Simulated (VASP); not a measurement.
Write the native input for VASP 6.6.1 that does the following.

* Task: band structure
* Functional: revTPSS
* Dispersion: D3(BJ)
* Potentials or basis: VASP PAW PBE potentials, release 64 (La, S)
* Cutoff: 500 eV
* k mesh: 8 × 8 × 8
* Occupations: gaussian, width 0.01 eV
* Spin: no spin polarisation
* Further INCAR settings: ALGO = Normal; EDIFF = 1e-06

The structure of LaS lies in POSCAR:

```
LaS
1.0
    0.0000000000      2.8874410966      2.8874410966
    2.8874410966      0.0000000000      2.8874410966
    2.8874410966      2.8874410966      0.0000000000
La S
1 1
Direct
    0.0000000000      0.0000000000      0.0000000000
    0.5000000000      0.5000000000      0.5000000000
```

The cell isn't the ideal one: volume scaled by 0.96.

These files were run (other wordings do the same):

INCAR

```
SYSTEM = LaS
PREC = Accurate
ENCUT = 500
EDIFF = 1E-6
ISMEAR = 0
SIGMA = 0.01
LREAL = .FALSE.
LASPH = .TRUE.
NELM = 100
ALGO = Normal
ISIF = 2
LWAVE = .FALSE.
LCHARG = .FALSE.
LMAXMIX = 6
METAGGA = RTPSS
LMIXTAU = .TRUE.
IVDW = 12
VDW_S6 = 1.0
VDW_S8 = 1.4023
VDW_A1 = 0.4426
VDW_A2 = 4.4723
```

KPOINTS

```
regular mesh
0
G
  8 8 8
  0 0 0
```

KPOINTS_OPT

```
path GXWKGLUWLK,UX
15
line-mode
reciprocal
 0.0000000000  0.0000000000  0.0000000000  G
 0.5000000000  0.0000000000  0.5000000000  X

 0.5000000000  0.0000000000  0.5000000000  X
 0.5000000000  0.2500000000  0.7500000000  W

 0.5000000000  0.2500000000  0.7500000000  W
 0.3750000000  0.3750000000  0.7500000000  K

 0.3750000000  0.3750000000  0.7500000000  K
 0.0000000000  0.0000000000  0.0000000000  G

 0.0000000000  0.0000000000  0.0000000000  G
 0.5000000000  0.5000000000  0.5000000000  L

 0.5000000000  0.5000000000  0.5000000000  L
 0.6250000000  0.2500000000  0.6250000000  U

 0.6250000000  0.2500000000  0.6250000000  U
 0.5000000000  0.2500000000  0.7500000000  W

 0.5000000000  0.2500000000  0.7500000000  W
 0.5000000000  0.5000000000  0.5000000000  L

 0.5000000000  0.5000000000  0.5000000000  L
 0.3750000000  0.3750000000  0.7500000000  K

 0.6250000000  0.2500000000  0.6250000000  U
 0.5000000000  0.0000000000  0.5000000000  X
```

Potentials or basis: VASP PAW PBE potentials, release 64 (La, S).

Launch:

```bash
$ cat potpaw_PBE.64/La/POTCAR potpaw_PBE.64/S/POTCAR > POTCAR
$ mpirun -np 1 vasp_std > vasp.out
```

It gave:

```yaml
Pressure: 0.3 GPa
Band_gap_along_the_path: none (metal or under the smearing width)
Dispersion_energy_per_atom: -0.541 eV
```

Caveat: the PAW data sets were made with another functional, which shifts forces and pressure a little; spin-orbit coupling is left out, which moves the levels of the heavy elements; pairwise dispersion overbinds metals, which lowers pressure and volume.

It took 7 min on 1 thread of AMD EPYC 7R13 Processor (Zen 3) (shared host), peak memory 0.17 GiB.
